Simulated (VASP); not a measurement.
# MgCu2 (Fd-3m) in VASP: relaxation of cell and atoms with r2SCAN

Aim: the relaxation of cell and atoms of MgCu2 with r2SCAN.

All numbers are computed with VASP 6.6.1; they aren't measurements. Logs are shortened: lines on timing, memory, paths and dates and some standing lists are left out, and cuts for length are marked.

### 1 The structure

The structure is cubic, space group Fd-3m (No. 227). Conventional cell: a = 7.063 Å, b = 7.063 Å, c = 7.063 Å, α = 90.00°, β = 90.00°, γ = 90.00°. Mg (site symmetry -43m) has 12 Cu at 2.93 Å and 4 Mg at 3.06 Å as nearest neighbours. Cu (site symmetry -3m) has 6 Cu at 2.50 Å as nearest neighbours.

The cell comes from a database or a generator and needn't be the stable form of this composition.

### 2 Relaxation of cell and atoms, r2SCAN

Input file POSCAR:

```
MgCu2
1.0
    0.0000000000      3.5315351221      3.5315351221
    3.5315351221      0.0000000000      3.5315351221
    3.5315351221      3.5315351221      0.0000000000
Mg Cu
2 4
Direct
    0.0000000000      0.0000000000      0.0000000000
    0.2500000000      0.2500000000      0.2500000000
    0.6250000000      0.1250000000      0.6250000000
    0.6250000000      0.6250000000      0.1250000000
    0.1250000000      0.6250000000      0.6250000000
    0.6250000000      0.6250000000      0.6250000000
```

Input file INCAR.step1:

```
PREC = Accurate ; ENCUT = 600
ISMEAR = 0 ; SIGMA = 0.1
LREAL = F ; LASPH = T
NELM = 100 ; GGA = PE
ALGO = Normal ; EDIFF = 1E-4
LWAVE = T ; LCHARG = F
```

Input file INCAR.step2:

```
PREC = Accurate ; ENCUT = 600
EDIFF = 1E-7 ; ISMEAR = 0
SIGMA = 0.1 ; LREAL = F
LASPH = T ; NELM = 100
ALGO = Normal ; ISIF = 3
LWAVE = F ; LCHARG = F
METAGGA = R2SCAN ; LMIXTAU = T
IBRION = 2 ; NSW = 70
EDIFFG = -0.02 ; ISTART = 1
```

Input file KPOINTS:

```
regular mesh
0
Gamma
  10 10 10
```

Potentials or basis: VASP PAW PBE potentials, release 64 (Mg, Cu).

On the command line:

```console
cat potpaw_PBE.64/Mg/POTCAR potpaw_PBE.64/Cu/POTCAR > POTCAR
cp INCAR.step1 INCAR
mpirun -np 1 vasp_std > vasp.out
cp INCAR.step2 INCAR
mpirun -np 1 vasp_std > vasp.out
```

OUTCAR:

```text
PREC = Accurate
   ENCUT = 600
   EDIFF = 1E-7
   ISMEAR = 0
   LREAL = F
   LASPH = T
   NELM = 100
   ISIF = 3
   METAGGA = R2SCAN
   IBRION = 2
   NSW = 70
   EDIFFG = -0.02
   ISTART = 1

 ion  position               nearest neighbor table
   1  0.000  0.000  0.000-   3 2.93   4 2.93   4 2.93   5 2.93   3 2.93   5 2.93   6 2.93   6 2.93
                             6 2.93   3 2.93   4 2.93   5 2.93   2 3.06   2 3.06   2 3.06   2 3.06
   2  0.250  0.250  0.250-   3 2.93   5 2.93   4 2.93   5 2.93   3 2.93   4 2.93   6 2.93   6 2.93
                             6 2.93   3 2.93   4 2.93   5 2.93   1 3.06   1 3.06   1 3.06   1 3.06
   3  0.625  0.125  0.625-   6 2.50   4 2.50   4 2.50   5 2.50   6 2.50   5 2.50   1 2.93   2 2.93
                             1 2.93   2 2.93   1 2.93   2 2.93
   4  0.625  0.625  0.125-   6 2.50   3 2.50   5 2.50   6 2.50   3 2.50   5 2.50   1 2.93   2 2.93
                             1 2.93   2 2.93   1 2.93   2 2.93
   5  0.125  0.625  0.625-   6 2.50   4 2.50   3 2.50   3 2.50   4 2.50   6 2.50   2 2.93   1 2.93
                             2 2.93   1 2.93   1 2.93   2 2.93
   6  0.625  0.625  0.625-   3 2.50   4 2.50   5 2.50   4 2.50   3 2.50   5 2.50   1 2.93   2 2.93
                             1 2.93   2 2.93   1 2.93   2 2.93

  LATTYP: Found a face centered cubic cell.
 ALAT       =     7.0630702442

  Lattice vectors:

 A1 = (   0.0000000000,   3.5315351221,   3.5315351221)
 A2 = (   3.5315351221,   0.0000000000,   3.5315351221)
 A3 = (   3.5315351221,   3.5315351221,   0.0000000000)

Analysis of symmetry for initial positions (statically):
=====================================================================
 Subroutine PRICEL returns:
 Original cell was already a primitive cell.

 Routine SETGRP: Setting up the symmetry group for a
 face centered cubic supercell.

 Subroutine GETGRP returns: Found 48 space group operations
 (whereof 24 operations were pure point group operations)
 out of a pool of 48 trial point group operations.

The static configuration has the point symmetry T_d .
 The point group associated with its full space group is O_h .

Analysis of symmetry for dynamics (positions and initial velocities):
=====================================================================
 Subroutine PRICEL returns:
 Original cell was already a primitive cell.

 Routine SETGRP: Setting up the symmetry group for a
 face centered cubic supercell.

 Subroutine GETGRP returns: Found 48 space group operations
 (whereof 24 operations were pure point group operations)
 out of a pool of 48 trial point group operations.

The dynamic configuration has the point symmetry T_d .
 The point group associated with its full space group is O_h .

 Subroutine INISYM returns: Found 48 space group operations
 (whereof 24 operations are pure point group operations),
 and found     1 'primitive' translations

----------------------------------------------------------------------------------------

                                     Primitive cell

  volume of cell :      88.0888

  direct lattice vectors                    reciprocal lattice vectors
     0.000000000  3.531535122  3.531535122    -0.141581489  0.141581489  0.141581489
     3.531535122  0.000000000  3.531535122     0.141581489 -0.141581489  0.141581489
     3.531535122  3.531535122  0.000000000     0.141581489  0.141581489 -0.141581489

  length of vectors
     4.994344866  4.994344866  4.994344866     0.245226332  0.245226332  0.245226332

  position of ions in fractional coordinates (direct lattice)
     0.000000000  0.000000000  0.000000000
     0.250000000  0.250000000  0.250000000
     0.625000000  0.125000000  0.625000000
     0.625000000  0.625000000  0.125000000
     0.125000000  0.625000000  0.625000000
     0.625000000  0.625000000  0.625000000

  ion indices of the primitive-cell ions
   primitive index   ion index
                 1           1
                 2           2
                 3           3
                 4           4
                 5           5
                 6           6

----------------------------------------------------------------------------------------

 KPOINTS: regular mesh

Automatic generation of k-mesh.
 Grid dimensions read from file:
 generate k-points for:   10   10   10

 Generating k-lattice:

  Cartesian coordinates                     Fractional coordinates (reciprocal lattice)
    -0.014158149  0.014158149  0.014158149     0.100000000  0.000000000  0.000000000
     0.014158149 -0.014158149  0.014158149     0.000000000  0.100000000  0.000000000
     0.014158149  0.014158149 -0.014158149     0.000000000  0.000000000  0.100000000

  Length of vectors
     0.024522633  0.024522633  0.024522633

  Shift w.r.t. Gamma in fractional coordinates (k-lattice)
     0.000000000  0.000000000  0.000000000

 Subroutine IBZKPT returns following result:
 ===========================================

 Found     47 irreducible k-points:

 Following reciprocal coordinates:
            Coordinates               Weight
  0.000000  0.000000  0.000000      1.000000
  0.100000  0.000000  0.000000      8.000000
  0.200000  0.000000  0.000000      8.000000
  0.300000  0.000000  0.000000      8.000000
  0.400000  0.000000  0.000000      8.000000
  0.500000  0.000000  0.000000      4.000000
[... 16 lines left out ...]
  0.300000  0.300000  0.000000      6.000000
  0.400000  0.300000  0.000000     24.000000
 [... further k-points ...]
   k-points           NKPTS =     47   k-points in BZ     NKDIM =     47   number of bands    NBANDS=     28
   number of dos      NEDOS =    301   number of ions     NIONS =      6
   total plane-waves  NPLWV =  64000
   dimension x,y,z NGX =    40 NGY =   40 NGZ =   40
   dimension x,y,z NGXF=    80 NGYF=   80 NGZF=   80
   ions per type =               2   4
   NGX,Y,Z   is equivalent  to a cutoff of  13.31, 13.31, 13.31 a.u.
   NGXF,Y,Z  is equivalent  to a cutoff of  26.63, 26.63, 26.63 a.u.
 SYSTEM =  unknown system
   PREC   = accura    normal or accurate (medium, high low for compatibility)
   ISTART =      1    job   : 0-new  1-cont  2-samecut
   ICHARG =      0    charge: 1-file 2-atom 10-const
   ISPIN  =      1    spin polarized calculation?
   LNONCOLLINEAR =      F non collinear calculations
   LSORBIT =      F    spin-orbit coupling
   LASPH  =      T    aspherical Exc in radial PAW
   ENCUT  =  600.0 eV  44.10 Ry    6.64 a.u.   9.97  9.97  9.97*2*pi/ulx,y,z
   NELM   =    100;   NELMIN=  2; NELMDL=  0     # of ELM steps
   EDIFF  = 0.1E-06   stopping-criterion for ELM
   LREAL  =      F    real-space projection
   EDIFFG = -.2E-01   stopping-criterion for IOM
   NSW    =     70    number of steps for IOM
   IBRION =      2    ionic relax: 0-MD 1-quasi-New 2-CG
   NFREE  =      1    steps in history (QN), initial steepest desc. (CG)
   ISIF   =      3    stress and relaxation
   ISYM   =      2    0-nonsym 1-usesym 2-fastsym
   POTIM  = 0.5000    time-step for ionic-motion
   TEBEG  =    0.0;   TEEND  =   0.0 temperature during run
   PSTRESS=    0.0 pullay stress
   NELECT =      48.0000    total number of electrons
   NUPDOWN=      -1.0000    fix difference up-down
   EMIN   =  10.00;   EMAX   =-10.00  energy-range for DOS
   EFERMI =   0.00;   METHOD = LEGACY
   ISMEAR =     0;   SIGMA  =   0.10  broadening in eV -4-tet -1-fermi 0-gaus
   EFERMI_NEDOS =   21; number of points for ismear=-14 and -15
   IALGO  =     38    algorithm
   IMIX   =      4    mixing-type and parameters
     AMIX     =   0.40;   BMIX     =  1.00
     AMIX_MAG =   1.60;   BMIX_MAG =  1.00
  volume/ion in A,a.u.               =      14.68        99.08
  Fermi-wavevector in a.u.,A,eV,Ry     =   1.337155  2.526856 24.326988  1.787983
  Thomas-Fermi vector in A             =   2.465726
   LORBIT       =      0    0 simple, 1 ext, 2 COOP (PROOUT), +10 PAW based schemes
   METAGGA = R2SCAN    functional components
   LHFCALC =     F    Hartree Fock is set to
   AEXX    =    0.0000 exact exchange contribution
   IVDW    =     0    specifies the selected vdW correction
   LEPSILON=     F    determine dielectric tensor
   LRPA    =     F    only Hartree local field effects (RPA)
 conjugate gradient relaxation of ions
 non-spin polarized calculation
 Gauss-broadening in eV      SIGMA  =   0.10
  energy-cutoff  :      600.00
  volume of cell :       88.09
 maximum number of plane-waves:      2958
   NGX = 19   NGY = 19   NGZ = 19

--------------------------------------- Ionic step        1  -------------------------------------------

 number of electron      48.0000020 magnetization

 Free energy of the ion-electron system (eV)
  ---------------------------------------------------
  ext. energy  EPLUGINS =         0.00000000
  ---------------------------------------------------
  free energy    TOTEN  =       -52.34578948 eV

  energy without entropy =      -52.33399594  energy(sigma->0) =      -52.33989271

------------------------ aborting loop because EDIFF is reached ----------------------------------------

  FORCE on cell =-STRESS in cart. coord.  units (eV):
  Direction    XX          YY          ZZ          XY          YZ          ZX
  --------------------------------------------------------------------------------------
  -------------------------------------------------------------------------------------
  Total       -2.2245837     -2.2245837     -2.2245837      0.0000000      0.0000000      0.0000000
  in kB      -40.4611999    -40.4611999    -40.4611999      0.0000000      0.0000000      0.0000000
  external PRESSURE =     -40.4611999 kB  Pullay stress =       0.0000000 kB
[... 65 lines left out ...]
  energy  without entropy=      -52.3795110359  energy(sigma->0) =      -52.38541649

--------------------------------------- Ionic step        3  -------------------------------------------

 number of electron      47.9999949 magnetization

 Free energy of the ion-electron system (eV)
  ---------------------------------------------------
  ext. energy  EPLUGINS =         0.00000000
  ---------------------------------------------------
  free energy    TOTEN  =       -52.39456239 eV

  energy without entropy =      -52.38273717  energy(sigma->0) =      -52.38864978

 E-fermi :   5.7014     XC(G=0): -12.0401

 val. band max:        5.6986771791   @ k =   0.3000   0.2000   0.1000
 cond. band min:       5.7029769255   @ k =   0.3000   0.0000   0.0000
 fundamental gap:      0.0042997464
 Fermi energy:         5.7014066558

 k-point     1 :       0.0000    0.0000    0.0000
  band No.  band energies     occupation
      1      -3.4264      2.00000
      2       0.4770      2.00000
      3       1.2449      2.00000
      4       1.2449      2.00000
      5       1.2449      2.00000
      6       1.5630      2.00000
[... 733 lines left out ...]
     27      10.5539      0.00000
     28      11.7335      0.00000

 [... further k-points ...]

------------------------ aborting loop because EDIFF is reached ----------------------------------------

  FORCE on cell =-STRESS in cart. coord.  units (eV):
  Direction    XX          YY          ZZ          XY          YZ          ZX
  --------------------------------------------------------------------------------------
  -------------------------------------------------------------------------------------
  Total       -0.0081946     -0.0081946     -0.0081946      0.0000000     -0.0000000      0.0000000
  in kB       -0.1556422     -0.1556422     -0.1556422      0.0000000     -0.0000000      0.0000000
  external PRESSURE =      -0.1556422 kB  Pullay stress =       0.0000000 kB
[... 21 lines left out ...]
  FREE ENERGIE OF THE ION-ELECTRON SYSTEM (eV)
  ---------------------------------------------------
  free  energy   TOTEN  =       -52.3945623944 eV

  energy  without entropy=      -52.3827371654  energy(sigma->0) =      -52.38864978

 reached required accuracy - stopping structural energy minimisation
```

Wall time 26 min (1 thread of Intel Xeon Platinum 8375C at 2.90GHz (Ice Lake), shared host); peak memory 0.35 GiB.

Results:

```
Free energy                            : -52.3946 eV
Relaxed volume                         : 14.06 Å³/atom
Relaxed cell                           : a = 4.923 Å, b = 4.923 Å, c = 4.923 Å, α = 60.00°, β = 60.00°, γ = 60.00°
Space group after relaxing (to 0.05 Å) : Fd-3m (No. 227)
Energy gained by relaxing              : 8.1 meV/atom
Ionic steps                            : 3
Pressure after relaxing                : 0.0 GPa
Band gap on the k mesh                 : none (metal or under the smearing width)
```

The path:
```csv
step,energy change (eV),largest force (eV/Å),pressure (GPa),volume (Å³)
1,0.0000,0.0000,-4.05,88.09
2,-0.0455,0.0000,1.13,83.45
3,-0.0488,0.0000,-0.02,84.36
```

Final structure:
```
Mg Cu
1.0
     0.00000    3.48092    3.48092
     3.48092    0.00000    3.48092
     3.48092    3.48092    0.00000
Mg Cu
2 4
Direct
  0.00000 0.00000 0.00000
  0.25000 0.25000 0.25000
  0.62500 0.12500 0.62500
  0.62500 0.62500 0.12500
  0.12500 0.62500 0.62500
  0.62500 0.62500 0.62500
```

Caveat: the PAW data sets were made with another functional, which shifts forces and pressure a little.
